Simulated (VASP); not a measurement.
Energy against volume of HgS (zinc blende). These are RPBE GGA, VASP's PBE PAW potentials (set 64) (plane waves; VASP) values and carry that method's errors.

| V (Å³/atom) | E (eV/atom) |
|---|---|
| 26.467 | -1.91946 |
| 27.311 | -1.93167 |
| 28.156 | -1.93570 |
| 29.001 | -1.93288 |
| 29.845 | -1.92435 |

Problem. Fit a third-order Birch-Murnaghan equation of state.

Solution. 
```yaml
volume_per_atom: 28.21 Å^3/atom
bulk_modulus: 428 kbar
pressure_derivative_of_the_bulk_modulus: 5.03
lattice_constant_a: 6.088 Å
```

Measured: a 5.841 Å at 295 K (computed value off by +4.2 %), as given by Cardona et al., (2009), arXiv:0908.2634. The calculation is for a static lattice, while the measured a holds thermal and zero-point effects, which are part of the difference.

The compound is HgS in the zinc blende structure, metacinnabar; cinnabar is the stable form. It was relaxed first, which changed the volume by +13 %.
